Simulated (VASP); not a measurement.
# LaC2: energy above the fitted minimum against volume, fitted and tested on a withheld row

System: LaC2, 1 La and 2 C in the cell, space group I4/mmm. From the study “LaC2: structure and properties in VASP”.

Method: Birch-Murnaghan fit, LDA; plane waves and PAW (VASP 6.6.1). Spin-orbit coupling is left out, and with elements this heavy it would split and shift bands near the Fermi level. With an odd electron count and no spin the cell is a metal by construction. No search among competing phases was made, and a listed structure need not be the one stable at ambient conditions. All values are for a static lattice at zero temperature.

Results; the value marked ? is withheld:

| volume (Å³/atom) | energy above the fitted minimum (eV/atom) |
| --- | --- |
| 15.162 | ? |
| 15.484 | 0.01220 |
| 15.807 | 0.00300 |
| 16.13 | 0.00000 |
| 16.452 | 0.00260 |
| 16.775 | 0.01026 |
| 17.097 | 0.02248 |

**Question.** What energy above the fitted minimum should the row at volume = 15.162 Å³/atom hold? Fit a suitable law to the other rows.

**Law.** Energy against volume follows the Birch–Murnaghan form, which is a polynomial in the Eulerian strain: third order, a cubic in t = (V/16.13)^(−2/3) − 1. In symbols, E = c0 + c1 t + c2 t² + c3 t³, with energy above the fitted minimum in eV/atom.

**Fit.** Least squares on 6 rows gives c0 = 2.0248e-6, c1 = 0.0075146, c2 = 15.7097 and c3 = 0.121349.

| volume (Å³/atom) | t | computed | fit | computed − fit |
| --- | --- | --- | --- | --- |
| 15.484 | 0.027624 | 0.01220 | 0.012200 | 0.000000 |
| 15.807 | 0.013577 | 0.00300 | 0.003000 | 0.000000 |
| 16.13 | 0 | 0.00000 | 0.000002 | -0.000002 |
| 16.452 | -0.013091 | 0.00260 | 0.002596 | 0.000004 |
| 16.775 | -0.025801 | 0.01026 | 0.010263 | -0.000003 |
| 17.097 | -0.038071 | 0.02248 | 0.022479 | 0.000001 |

The slope vanishes at t = -2.39e-4, so the minimum lies at V = 16.13 × (1 + t)^(−3/2) = 16.14 Å³/atom. There B = V d²E/dV² = (4/9)(1 + t)² (d²E/dt²) / V = 139 GPa.

**Prediction.** At volume = 15.162 Å³/atom, t = 0.042122, so the law predicts 0.028201 eV/atom. The computed value is 0.02827 eV/atom, 0.000069 above the prediction. The row lies beyond the fitted rows, so this is an extrapolation. The miss is 28 times the rms residual of the fit, 0.000002.

Wall times in the study that this comes from, which may hold more runs than are used here (VASP, LDA, LaC2, 3 atoms, cutoff 520 eV), all on 2 MPI ranks of Intel Xeon Platinum 8488C (Sapphire Rapids), shared host:

| run | k-mesh | runs | wall time |
| --- | --- | --- | --- |
| cell relaxation | 8×8×8 | 2 | 12 to 71 s each |
| SCF | 8×8×8 | 7 | 12 to 14 s each |
| SCF and bands | 8×8×8 | 1 | 40 s |
| SCF and DOS | 12×12×12 | 1 | 40 s |

[Hosts, paths, dates, database ids (printed as entryN), source tags and the programs' standing remarks are cut or masked in the printed files.]

[A measured line is paired with the nearest computed mode of its activity, which favours agreement.]

[In band tables of VASP the shares of atoms and orbitals are scaled to a sum of 1 inside the atoms' spheres.]
